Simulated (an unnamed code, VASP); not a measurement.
# Cross-check of SiP2O7 (P2_1/c) between VASP and the unnamed code, part 2 of 2

One calculation is typed for both programs; each brings its own data sets. How far apart do they land? Of the first pair: The structure shown is the start of the unnamed-code relaxation below; VASP solves that cell, so the two are compared at the walk's first step.

VASP 6.6.1 and the unnamed code.

So far. Step 3 (VASP: single point, PBEsol, start cell, pair 1): The run ends at a pressure of 4.29 GPa, with forces up to 0.53 eV/Å.

## Step 4: Comparison

Known differences besides the potentials themselves: the cutoff is 420 eV in the unnamed code and 520 eV in VASP (PREC = Accurate, projectors in real space); the unnamed code makes its cores anew for this functional, VASP keeps those of its PBE data sets. Total energies have different zeros and are not compared.

Forces on 7 of the 40 atoms, those with the largest forces and the largest differences (eV/Å; atoms numbered as in POSCAR):

| atom | unnamed code x, y, z | VASP x, y, z |
| --- | --- | --- |
| O21 | -0.267, -0.030, -0.521 | -0.230, -0.036, -0.460 |
| O22 | 0.267, -0.030, 0.521 | 0.230, -0.036, 0.460 |
| O23 | 0.267, 0.030, 0.521 | 0.230, 0.036, 0.460 |
| O33 | -0.425, 0.406, 0.176 | -0.373, 0.345, 0.142 |
| O34 | 0.425, 0.406, -0.176 | 0.373, 0.345, -0.142 |
| O35 | 0.425, -0.406, -0.176 | 0.373, -0.345, -0.142 |
| O36 | -0.425, -0.406, 0.176 | -0.373, -0.345, 0.142 |

The forces differ by 35 meV/Å r.m.s., which is 14.7 % of the r.m.s. force of 0.239 eV/Å (both taken over all components).

## Step 5: unnamed code: relaxation, PBEsol

This run makes the geometry at which the two programs are then compared. The cell compared in this pair holds 440.30 Å³, against 433.71 Å³ for the pair before.

The structure compared here is the end of the unnamed-code relaxation.

This is the run of step 2 again, met here at its other cell.

## Step 6: VASP: single point, PBEsol, relaxed cell, pair 2

The same cell, functional, mesh and smearing now go to VASP, with its own data sets.

The input, INCAR:

```
SYSTEM = SiP2O7
PREC = Accurate
ENCUT = 600
EDIFF = 1E-06
NELM = 120
ISMEAR = -1
SIGMA = 0.01
LREAL = Auto
ALGO = Normal
GGA = PS
NBANDS = 140
LORBIT = 11
LWAVE = .FALSE.
LCHARG = .FALSE.
ISIF = 2
LASPH = .TRUE.
GGA_COMPAT = .FALSE.
EFERMI = MIDGAP
KPAR = 4
```

The input, POSCAR:

```
SiP2O7
1.0
    4.7467800863      0.0000000000     -0.0002821809
    0.0000000000     12.0806474597      0.0000000000
   -4.5905150857      0.0000000000      7.6784202918
Si P O
4 8 28
Direct
    0.3764939686      0.3509754328      0.1536498872
    0.6235060314      0.8509754328      0.3463501128
    0.6235060314      0.6490245672      0.8463501128
    0.3764939686      0.1490245672      0.6536498872
    0.7763095357      0.1980869442      0.0526878872
    0.2236904643      0.6980869442      0.4473121128
    0.2236904643      0.8019130558      0.9473121128
    0.7763095357      0.3019130558      0.5526878872
    0.1029796321      0.0183174571      0.3040665276
    0.8970203679      0.5183174571      0.1959334724
    0.8970203679      0.9816825429      0.6959334724
    0.1029796321      0.4816825429      0.8040665276
    0.6818787188      0.2642791640      0.1647451080
    0.3181212812      0.7642791640      0.3352548920
    0.3181212812      0.7357208360      0.8352548920
    0.6818787188      0.2357208360      0.6647451080
    0.0957482887      0.2378389735      0.0696897903
    0.9042517113      0.7378389735      0.4303102097
    0.9042517113      0.7621610265      0.9303102097
    0.0957482887      0.2621610265      0.5696897903
    0.4919195122      0.1878895421      0.8671318082
    0.5080804878      0.6878895421      0.6328681918
    0.5080804878      0.8121104579      0.1328681918
    0.4919195122      0.3121104579      0.3671318082
    0.8351304037      0.4263975270      0.6252876078
    0.1648695963      0.9263975270      0.8747123922
    0.1648695963      0.5736024730      0.3747123922
    0.8351304037      0.0736024730      0.1252876078
    0.3421789307      0.5362468912      0.7607188398
    0.6578210693      0.0362468912      0.7392811602
    0.6578210693      0.4637531088      0.2392811602
    0.3421789307      0.9637531088      0.2607188398
    0.9322487456      0.5642563988      0.8573454176
    0.0677512544      0.0642563988      0.6426545824
    0.0677512544      0.4357436012      0.1426545824
    0.9322487456      0.9357436012      0.3573454176
    0.2640058863      0.3892263495      0.9375945555
    0.7359941137      0.8892263495      0.5624054445
    0.7359941137      0.6107736505      0.0624054445
    0.2640058863      0.1107736505      0.4375945555
```

The input, KPOINTS:

```
Automatic mesh
0
Gamma
7 3 4
0 0 0
```

The projector-augmented-wave data sets are Si, P and O (PBE family, release 64).

Command:

```bash
$ mpirun -np 4 vasp_std
```

Numbers of over 12 decimals in the logs are rounded to 6 here.

What it wrote:

```text
[banner, memory and clock lines left out]
running    4 mpi-ranks, on    1 nodes
[...]
[... a notice as in an earlier step ...]

 LDA part: xc-table for (Slater+PW92), standard interpolation
 POSCAR, INCAR and KPOINTS ok, starting setup
[...]
entering main loop
       N       E                     dE             d eps       ncg     rms          rms(c)
DAV:   1     0.158772596062E+04    0.15877E+04   -0.13298E+05  8504   0.171E+03
DAV:   2    -0.229964882967E+03   -0.18177E+04   -0.17678E+04 10088   0.371E+02
DAV:   3    -0.343208007714E+03   -0.11324E+03   -0.11248E+03 10008   0.969E+01
DAV:   4    -0.345192509212E+03   -0.19845E+01   -0.19746E+01 10320   0.134E+01
[...]
DAV:  15    -0.310714097773E+03   -0.79981E-05   -0.76777E-06  9144   0.935E-03    0.333E-03
DAV:  16    -0.310714098885E+03   -0.11119E-05   -0.13054E-06  6944   0.373E-03    0.225E-03
DAV:  17    -0.310714099001E+03   -0.11580E-06   -0.31395E-07  6288   0.202E-03
   1 F= -.31071410E+03 E0= -.31071410E+03  d E =0.000000E+00
```

Hardware: 4 MPI ranks of Intel Xeon Platinum 8259CL at 2.50GHz (Skylake/Cascade Lake), shared host.

Parts of OUTCAR (step 6):

```text
  Total       -1.3242565     -1.3853334     -1.5214406      0.0000000      0.0000000      0.0196280
  in kB       -4.8187779     -5.0410280     -5.5363027      0.0000000      0.0000000      0.0714234
  external PRESSURE =      -5.1320362 kB  Pullay stress =       0.0000000 kB

 POSITION                                       TOTAL-FORCE (eV/Angst)
 -----------------------------------------------------------------------------------
      1.08180      4.24001      1.17968        -0.024987     -0.026036      0.012793
      1.36972     10.28033      2.65925         0.024987     -0.026036     -0.012793
     -0.92554      7.84064      6.49846         0.024987      0.026036     -0.012793
     -1.21346      1.80031      5.01889        -0.024987      0.026036      0.012793
      3.44311      2.39302      0.40434        -0.028448     -0.016979     -0.027116
     -0.99158      8.43334      3.43459         0.028448     -0.016979      0.027116
     -3.28684      9.68763      7.27380         0.028448      0.016979      0.027116
      1.14785      3.64731      4.24355        -0.028448      0.016979     -0.027116
     -0.90700      0.22129      2.33472        -0.030046     -0.022083     -0.019796
      3.35852      6.26161      1.50421         0.030046     -0.022083      0.019796
      1.06327     11.85936      5.34342         0.030046      0.022083      0.019796
     -3.20226      5.81904      6.17393        -0.030046      0.022083     -0.019796
      2.48046      3.19266      1.26479         0.034794     -0.027369     -0.039167
     -0.02894      9.23299      2.57414        -0.034794     -0.027369      0.039167
[...]
-----------------------------------------------------------------------------------
    total drift:                               -0.000000      0.000000     -0.000000

  FREE ENERGIE OF THE ION-ELECTRON SYSTEM (eV)
  ---------------------------------------------------
  free  energy   TOTEN  =      -310.7140990007 eV

  energy  without entropy=     -310.7140990007  energy(sigma->0) =     -310.71409900

[... 1 part as in an earlier step ...]

[... 2 further parts left out ...]
[key lines of the parts left out:]
E-fermi :   5.2231
```

The run ends at a pressure of -0.51 GPa, with forces up to 0.072 eV/Å.

## Step 7: Comparison

What differs besides the data sets and the points named for the pairs above, as far as they apply: the cutoff is 420 eV in the unnamed code and 600 eV in VASP (PREC = Accurate, projectors in real space); the unnamed code's pressure holds a Pulay correction, VASP's none. Total energies have different zeros and are not compared.

Compared:

| quantity | unnamed code | VASP | difference |
| --- | --- | --- | --- |
| pressure (GPa) | 0.02 | -0.51 | +0.53 |
| gap on the k mesh (eV) | 6.032 | 6.002 | +0.031 |

Forces on 7 of the 40 atoms, those with the largest forces and the largest differences (eV/Å; atoms numbered as in POSCAR):

| atom | unnamed code x, y, z | VASP x, y, z |
| --- | --- | --- |
| O25 | 0.001, 0.002, 0.001 | 0.029, -0.044, 0.049 |
| O26 | -0.001, 0.002, -0.001 | -0.029, -0.044, -0.049 |
| O27 | -0.001, -0.002, -0.001 | -0.029, 0.044, -0.049 |
| O28 | 0.001, -0.002, 0.001 | 0.029, 0.044, 0.049 |
| O34 | 0.000, 0.000, 0.001 | -0.042, -0.047, 0.030 |
| O35 | 0.000, 0.000, 0.001 | -0.042, 0.047, 0.030 |
| O36 | 0.000, 0.000, -0.001 | 0.042, 0.047, -0.030 |

The forces differ by 31 meV/Å r.m.s., where the r.m.s. force is 0.001 eV/Å in the unnamed code and 0.031 eV/Å in VASP: the atoms lie near their places of rest in the unnamed code, so a percentage would say little (all taken over all components). A gap on the mesh is an upper bound, since the band edges may lie between its points.

## Step 8: Summary of results

```yaml
r_m_s_force_difference_single_point_pbesol_start_cell_pair_1: 15 % of the r.m.s. force
r_m_s_force_difference_single_point_pbesol_relaxed_cell_pair_2: 31 meV/Å
difference_in_pressure_single_point_pbesol_relaxed_cell_pair_2: 0.53 GPa
```

The r.m.s. force difference is 15 % of the r.m.s. force (single point, PBEsol, start cell, pair 1), beyond the 3 % picked in this series as the mark of a large difference. What causes the difference of the single point, PBEsol, start cell, pair 1 pair stays open here. What causes the difference of the single point, PBEsol, relaxed cell, pair 2 pair stays open here. How closely two codes agree says nothing of how well the functional describes the real material.

[Lines on the potential files, build, host, timing and source positions are cut from VASP's logs without a mark.]

[Logs are printed without paths, hosts, clocks, repeated set-up lines and the standing remarks that a program may print on its own settings, such as how far it seeks lower states.]

[Hosts, paths, dates, database ids (printed as entryN), source tags and the programs' standing remarks are cut or masked in the printed files.]

[VASP runs that did not converge can be left out without a line of their own.]
